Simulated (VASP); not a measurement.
# Ti2AlC (P6_3/mmc) in VASP: notebook

Runs on Ti2AlC. Level: PBEsol. Tasks: single point.

Everything below comes from runs of VASP 6.6.1. Logs are shortened: lines on timing, memory, paths and dates and some standing lists are left out, and cuts for length are marked.

### Step 1. The cell of the first run

It takes space group P6_3/mmc (No. 194, hexagonal). Conventional cell: a = 3.037 Å, b = 3.037 Å, c = 13.633 Å, α = 90.00°, β = 90.00°, γ = 120.00°. Within 2.9 Å of Ti (site symmetry 3m) lie 3 C at 2.09 Å and 3 Al at 2.87 Å and 3 Ti at 2.87 Å. Within 3.9 Å of Al (site symmetry -6m2) lie 6 Ti at 2.87 Å and 6 Al at 3.04 Å and 6 C at 3.83 Å. C (site symmetry -3m) has 6 Ti at 2.09 Å within 2.8 Å.

### Step 2. Single point, PBEsol

INCAR reads:

```
SYSTEM = Ti2AlC
PREC     = Accurate       ! precision mode
ENCUT    = 600            ! plane-wave cutoff, eV
EDIFF    = 1E-6           ! SCF threshold, eV
ISMEAR   = 0              ! smearing method
SIGMA    = 0.1            ! smearing width, eV
LREAL    = .False.        ! projectors in reciprocal space
LASPH    = .True.         ! aspherical terms in the spheres
NELM     = 120            ! most SCF steps
ALGO     = Normal         ! electronic algorithm
ISIF     = 2              ! what is computed and relaxed
LWAVE    = .False.        ! write WAVECAR
LCHARG   = .True.         ! write CHGCAR
GGA      = PS             ! functional
LELF     = .True.         ! ELF
LVHAR    = .True.       
NBANDS   = 41             ! bands
GGA_COMPAT= .False.
```

KPOINTS reads:

```
regular mesh
0
Gamma
  15 15 4
  0 0 0
```

POSCAR reads:

```
Ti2AlC
1.0
    3.0373984973      0.0000000000      0.0000000000
   -1.5186992486      2.6304642601      0.0000000000
    0.0000000000      0.0000000000     13.6332912376
Ti Al C
4 2 2
Direct
    0.3333333333      0.6666666667      0.0833735212
    0.6666666667      0.3333333333      0.5833735212
    0.6666666667      0.3333333333      0.9166264788
    0.3333333333      0.6666666667      0.4166264788
    0.3333333333      0.6666666667      0.7500000000
    0.6666666667      0.3333333333      0.2500000000
    0.0000000000      0.0000000000      0.0000000000
    0.0000000000      0.0000000000      0.5000000000
```

Potentials or basis: VASP PAW PBE potentials, release 64 (Ti_sv, Al, C).

Run with:

```
> cat potpaw_PBE.64/Ti_sv/POTCAR potpaw_PBE.64/Al/POTCAR potpaw_PBE.64/C/POTCAR > POTCAR
> mpirun -np 1 vasp_std > vasp.out
```

OUTCAR:

```text
SYSTEM = Ti2AlC
   PREC = Accurate
   ENCUT = 600
   EDIFF = 1E-6
   ISMEAR = 0
   LREAL = .False.
   LASPH = .True.
   NELM = 120
   ISIF = 2
   GGA = PS

 ion  position               nearest neighbor table
   1  0.333  0.667  0.083-   7 2.09   7 2.09   7 2.09   6 2.87   6 2.87   6 2.87   3 2.87   3 2.87
                             3 2.87
   2  0.667  0.333  0.583-   8 2.09   8 2.09   8 2.09   5 2.87   5 2.87   5 2.87   4 2.87   4 2.87
                             4 2.87
   3  0.667  0.333  0.917-   7 2.09   7 2.09   7 2.09   5 2.87   5 2.87   5 2.87   1 2.87   1 2.87
                             1 2.87
   4  0.333  0.667  0.417-   8 2.09   8 2.09   8 2.09   6 2.87   6 2.87   6 2.87   2 2.87   2 2.87
                             2 2.87
   5  0.333  0.667  0.750-   2 2.87   3 2.87   2 2.87   3 2.87   2 2.87   3 2.87
   6  0.667  0.333  0.250-   1 2.87   4 2.87   1 2.87   4 2.87   1 2.87   4 2.87
   7  0.000  0.000  0.000-   1 2.09   3 2.09   1 2.09   3 2.09   3 2.09   1 2.09
   8  0.000  0.000  0.500-   2 2.09   4 2.09   4 2.09   2 2.09   2 2.09   4 2.09

  LATTYP: Found a hexagonal cell.
 ALAT       =     3.0373984973
 C/A-ratio  =     4.4884763227

  Lattice vectors:

 A1 = (   3.0373984973,   0.0000000000,   0.0000000000)
 A2 = (  -1.5186992486,   2.6304642601,   0.0000000000)
 A3 = (   0.0000000000,   0.0000000000,  13.6332912376)

Analysis of symmetry for initial positions (statically):
=====================================================================
 Subroutine PRICEL returns:
 Original cell was already a primitive cell.

 Routine SETGRP: Setting up the symmetry group for a
 hexagonal supercell.

 Subroutine GETGRP returns: Found 24 space group operations
 (whereof 12 operations were pure point group operations)
 out of a pool of 24 trial point group operations.

The static configuration has the point symmetry D_3d.
 The point group associated with its full space group is D_6h.

Analysis of symmetry for dynamics (positions and initial velocities):
=====================================================================
 Subroutine PRICEL returns:
 Original cell was already a primitive cell.

 Routine SETGRP: Setting up the symmetry group for a
 hexagonal supercell.

 Subroutine GETGRP returns: Found 24 space group operations
 (whereof 12 operations were pure point group operations)
 out of a pool of 24 trial point group operations.

The dynamic configuration has the point symmetry D_3d.
 The point group associated with its full space group is D_6h.

 Subroutine INISYM returns: Found 24 space group operations
 (whereof 12 operations are pure point group operations),
 and found     1 'primitive' translations

----------------------------------------------------------------------------------------

                                     Primitive cell

  volume of cell :     108.9268

  direct lattice vectors                    reciprocal lattice vectors
     3.037398497  0.000000000  0.000000000     0.329229109  0.190080515  0.000000000
    -1.518699249  2.630464260  0.000000000     0.000000000  0.380161029  0.000000000
     0.000000000  0.000000000 13.633291238     0.000000000  0.000000000  0.073349860

  length of vectors
     3.037398497  3.037398497 13.633291238     0.380161029  0.380161029  0.073349860

  position of ions in fractional coordinates (direct lattice)
     0.333333333  0.666666667  0.083373521
     0.666666667  0.333333333  0.583373521
     0.666666667  0.333333333  0.916626479
     0.333333333  0.666666667  0.416626479
     0.333333333  0.666666667  0.750000000
     0.666666667  0.333333333  0.250000000
     0.000000000  0.000000000  0.000000000
     0.000000000  0.000000000  0.500000000

  ion indices of the primitive-cell ions
   primitive index   ion index
                 1           1
                 2           2
                 3           3
                 4           4
                 5           5
                 6           6
                 7           7
                 8           8

----------------------------------------------------------------------------------------

 KPOINTS: regular mesh

Automatic generation of k-mesh.
 Grid dimensions read from file:
 generate k-points for:   15   15    4

 Generating k-lattice:

  Cartesian coordinates                     Fractional coordinates (reciprocal lattice)
     0.021948607  0.012672034  0.000000000     0.066666667  0.000000000  0.000000000
     0.000000000  0.025344069  0.000000000     0.000000000  0.066666667  0.000000000
     0.000000000  0.000000000  0.018337465     0.000000000  0.000000000  0.250000000

  Length of vectors
     0.025344069  0.025344069  0.018337465

  Shift w.r.t. Gamma in fractional coordinates (k-lattice)
     0.000000000  0.000000000  0.000000000

 Subroutine IBZKPT returns following result:
 ===========================================

 Found     81 irreducible k-points:

 Following reciprocal coordinates:
            Coordinates               Weight
  0.000000  0.000000  0.000000      1.000000
  0.066667 -0.000000  0.000000      6.000000
  0.133333 -0.000000  0.000000      6.000000
  0.200000 -0.000000  0.000000      6.000000
  0.266667 -0.000000  0.000000      6.000000
  0.333333 -0.000000  0.000000      6.000000
[... 16 lines left out ...]
  0.333333  0.200000  0.000000     12.000000
  0.400000  0.200000  0.000000      6.000000
 [... further k-points ...]
   k-points           NKPTS =     81   k-points in BZ     NKDIM =     81   number of bands    NBANDS=     41
   number of dos      NEDOS =    301   number of ions     NIONS =      8
   total plane-waves  NPLWV =  64512
   dimension x,y,z NGX =    24 NGY =   24 NGZ =  112
   dimension x,y,z NGXF=    48 NGYF=   48 NGZF=  224
   ions per type =               4   2   2
   NGX,Y,Z   is equivalent  to a cutoff of  13.14, 13.14, 13.66 a.u.
   NGXF,Y,Z  is equivalent  to a cutoff of  26.27, 26.27, 27.31 a.u.
 SYSTEM =  Ti2AlC
   PREC   = accura    normal or accurate (medium, high low for compatibility)
   ISTART =      0    job   : 0-new  1-cont  2-samecut
   ICHARG =      2    charge: 1-file 2-atom 10-const
   ISPIN  =      1    spin polarized calculation?
   LNONCOLLINEAR =      F non collinear calculations
   LSORBIT =      F    spin-orbit coupling
   LASPH  =      T    aspherical Exc in radial PAW
   ENCUT  =  600.0 eV  44.10 Ry    6.64 a.u.   6.07  6.07 27.23*2*pi/ulx,y,z
   NELM   =    120;   NELMIN=  2; NELMDL= -5     # of ELM steps
   EDIFF  = 0.1E-05   stopping-criterion for ELM
   LREAL  =      F    real-space projection
   EDIFFG = 0.1E-04   stopping-criterion for IOM
   NSW    =      0    number of steps for IOM
   IBRION =     -1    ionic relax: 0-MD 1-quasi-New 2-CG
   NFREE  =      0    steps in history (QN), initial steepest desc. (CG)
   ISIF   =      2    stress and relaxation
   ISYM   =      2    0-nonsym 1-usesym 2-fastsym
   POTIM  = 0.5000    time-step for ionic-motion
   TEBEG  =    0.0;   TEEND  =   0.0 temperature during run
   PSTRESS=    0.0 pullay stress
   NELECT =      62.0000    total number of electrons
   NUPDOWN=      -1.0000    fix difference up-down
   EMIN   =  10.00;   EMAX   =-10.00  energy-range for DOS
   EFERMI =   0.00;   METHOD = LEGACY
   ISMEAR =     0;   SIGMA  =   0.10  broadening in eV -4-tet -1-fermi 0-gaus
   EFERMI_NEDOS =   21; number of points for ismear=-14 and -15
   IALGO  =     38    algorithm
   IMIX   =      4    mixing-type and parameters
     AMIX     =   0.40;   BMIX     =  1.00
     AMIX_MAG =   1.60;   BMIX_MAG =  1.00
  volume/ion in A,a.u.               =      13.62        91.88
  Fermi-wavevector in a.u.,A,eV,Ry     =   1.356731  2.563850 25.044504  1.840719
  Thomas-Fermi vector in A             =   2.483709
   LORBIT       =      0    0 simple, 1 ext, 2 COOP (PROOUT), +10 PAW based schemes
   GGA     = PS    functional components
   LHFCALC =     F    Hartree Fock is set to
   AEXX    =    0.0000 exact exchange contribution
   IVDW    =     0    specifies the selected vdW correction
   LEPSILON=     F    determine dielectric tensor
   LRPA    =     F    only Hartree local field effects (RPA)
 non-spin polarized calculation
 Gauss-broadening in eV      SIGMA  =   0.10
  energy-cutoff  :      600.00
  volume of cell :      108.93
 maximum number of plane-waves:      3687
   NGX = 13   NGY = 13   NGZ = 55

 number of electron      61.9999996 magnetization

 Free energy of the ion-electron system (eV)
  ---------------------------------------------------
  ext. energy  EPLUGINS =         0.00000000
  ---------------------------------------------------
  free energy    TOTEN  =       -66.88434810 eV

  energy without entropy =      -66.87225491  energy(sigma->0) =      -66.87830150

 E-fermi :   8.1188     XC(G=0): -11.5958

 val. band max:        8.1057905073   @ k =   0.3333   0.3333   0.2500
 cond. band min:       8.1256741030   @ k =   0.2667   0.0667   0.5000
 fundamental gap:      0.0198835956
 Fermi energy:         8.1187684400

 k-point     1 :       0.0000    0.0000    0.0000
  band No.  band energies     occupation
      1     -48.1362      2.00000
      2     -48.1362      2.00000
      3     -48.0552      2.00000
      4     -48.0551      2.00000
      5     -24.7930      2.00000
      6     -24.7905      2.00000
[... 33 lines left out ...]
     40      10.8522      0.00000
     41      10.9035      0.00000

 k-point     2 :       0.0667   -0.0000    0.0000
  band No.  band energies     occupation
      1     -48.1331      2.00000
      2     -48.1331      2.00000
      3     -48.0536      2.00000
      4     -48.0536      2.00000
      5     -24.7880      2.00000
      6     -24.7856      2.00000
[... 33 lines left out ...]
     40      10.8884      0.00000
     41      10.9468      0.00000

 k-point     3 :       0.1333   -0.0000    0.0000
  band No.  band energies     occupation
      1     -48.1243      2.00000
      2     -48.1243      2.00000
      3     -48.0494      2.00000
      4     -48.0494      2.00000
      5     -24.7740      2.00000
      6     -24.7718      2.00000
[... 33 lines left out ...]
     40      10.9571      0.00000
     41      11.0556      0.00000

 k-point     4 :       0.2000   -0.0000    0.0000
  band No.  band energies     occupation
      1     -48.1110      2.00000
      2     -48.1110      2.00000
      3     -48.0435      2.00000
      4     -48.0434      2.00000
      5     -24.7546      2.00000
      6     -24.7527      2.00000
[... 825 lines left out ...]
     40      11.3401      0.00000
     41      11.3765      0.00000

 k-point    23 :       0.3333    0.2000    0.0000
  band No.  band energies     occupation
      1     -48.0508      2.00000
      2     -48.0507      2.00000
      3     -48.0288      2.00000
      4     -48.0288      2.00000
      5     -24.7048      2.00000
      6     -24.7042      2.00000
[... 33 lines left out ...]
     40      11.1867      0.00000
     41      11.5207      0.00000

 k-point    24 :       0.4000    0.2000    0.0000
  band No.  band energies     occupation
      1     -48.0462      2.00000
      2     -48.0462      2.00000
      3     -48.0296      2.00000
      4     -48.0295      2.00000
      5     -24.6999      2.00000
      6     -24.6994      2.00000
[... 33 lines left out ...]
     40      11.2290      0.00000
     41      11.5176      0.00000

 [... further k-points ...]

------------------------ aborting loop because EDIFF is reached ----------------------------------------

  FORCE on cell =-STRESS in cart. coord.  units (eV):
  Direction    XX          YY          ZZ          XY          YZ          ZX
  --------------------------------------------------------------------------------------
  -------------------------------------------------------------------------------------
  Total        0.0495211      0.0495211      0.0721132      0.0000000      0.0000000      0.0000000
  in kB        0.7283933      0.7283933      1.0606954      0.0000000      0.0000000      0.0000000
  external PRESSURE =       0.8391606 kB  Pullay stress =       0.0000000 kB

 VOLUME and BASIS-vectors are now :
 -----------------------------------------------------------------------------
  energy-cutoff  :      600.00
  volume of cell :      108.93
      direct lattice vectors                 reciprocal lattice vectors
     3.037398497  0.000000000  0.000000000     0.329229109  0.190080515  0.000000000
    -1.518699249  2.630464260  0.000000000     0.000000000  0.380161029  0.000000000
     0.000000000  0.000000000 13.633291238     0.000000000  0.000000000  0.073349860

 POSITION                                       TOTAL-FORCE (eV/Angst)
 -----------------------------------------------------------------------------------
     -0.00000      1.75364      1.13666         0.000000     -0.000000      0.019188
      1.51870      0.87682      7.95330        -0.000000      0.000000      0.019188
      1.51870      0.87682     12.49664        -0.000000      0.000000     -0.019188
     -0.00000      1.75364      5.67999         0.000000     -0.000000     -0.019188
     -0.00000      1.75364     10.22497        -0.000000      0.000000      0.000000
      1.51870      0.87682      3.40832        -0.000000     -0.000000      0.000000
      0.00000      0.00000      0.00000        -0.000000     -0.000000      0.000000
      0.00000      0.00000      6.81665        -0.000000     -0.000000      0.000000
 -----------------------------------------------------------------------------------
    total drift:                               -0.000000      0.000000     -0.000000

  FREE ENERGIE OF THE ION-ELECTRON SYSTEM (eV)
  ---------------------------------------------------
  free  energy   TOTEN  =       -66.8843481025 eV

  energy  without entropy=      -66.8722549058  energy(sigma->0) =      -66.87830150
```

Run time: 10 min. Hardware: 1 thread of Oxide Virtual Turin-like, shared host; peak memory 0.46 GiB.

What came out:

```yaml
Free_energy: -66.8843 eV
Pressure: 0.1 GPa
Largest_force: 0.019 eV/Å
Band_gap_on_the_k_mesh: zero (bands 31 and 32 overlap by 1.78 eV)
```

Forces on the atoms (eV/Å):
```
Ti   0.000  0.000  0.019
Ti   0.000  0.000  0.019
Ti   0.000  0.000 -0.019
Ti   0.000  0.000 -0.019
Al   0.000  0.000  0.000
Al   0.000  0.000  0.000
C    0.000  0.000  0.000
C    0.000  0.000  0.000
```

Caveat: the PAW data sets were made with another functional, which shifts forces and pressure a little.

### Step 3. Single point, PBEsol

INCAR reads:

```
PREC = Accurate
ENCUT = 600
EDIFF = 1E-6
ISMEAR = 0
SIGMA = 0.1
LREAL = F
LASPH = T
NELM = 120
ALGO = Normal
ISIF = 2
LWAVE = F
LCHARG = F
GGA = PS
NBANDS = 41
GGA_COMPAT = F
```

KPOINTS reads:

```
regular mesh
0
Gamma
  15 15 4
```

POSCAR is that of step 2.

Potentials or basis: VASP PAW PBE potentials, release 64 (Ti_sv, Al, C).

Run with:

```
> cat potpaw_PBE.64/Ti_sv/POTCAR potpaw_PBE.64/Al/POTCAR potpaw_PBE.64/C/POTCAR > POTCAR
> mpirun -np 1 vasp_std > vasp.out
```

It took 8.3 min on 1 thread of Oxide Virtual Turin-like, shared host; peak memory 0.45 GiB.

Results (log left out):

* Free energy: -66.8843 eV
* Pressure: 0.1 GPa
* Largest force: 0.019 eV/Å
* Band gap on the k mesh: zero (bands 31 and 32 overlap by 1.78 eV)

Forces in eV/Å, atoms in the order of the input:
```
Ti   0.000  0.000  0.019
Ti   0.000  0.000  0.019
Ti   0.000  0.000 -0.019
Ti   0.000  0.000 -0.019
Al   0.000  0.000  0.000
Al   0.000  0.000  0.000
C    0.000  0.000  0.000
C    0.000  0.000  0.000
```

Levels at points of the mesh, in eV from the Fermi level:
| k point | band 29 | band 30 | band 31 | band 32 | band 33 | band 34 | band 35 | band 36 |
| --- | --- | --- | --- | --- | --- | --- | --- | --- |
| (0.00, 0.00, 0.00) | 0.40 | 0.71 | 0.92 | 0.92 | 0.94 | 0.94 | 1.87 | 1.87 |
| (0.00, 0.00, 0.50) | 0.58 | 0.58 | 0.93 | 0.93 | 0.93 | 0.93 | 1.89 | 1.89 |

Caveat: the PAW data sets were made with another functional, which shifts forces and pressure a little.
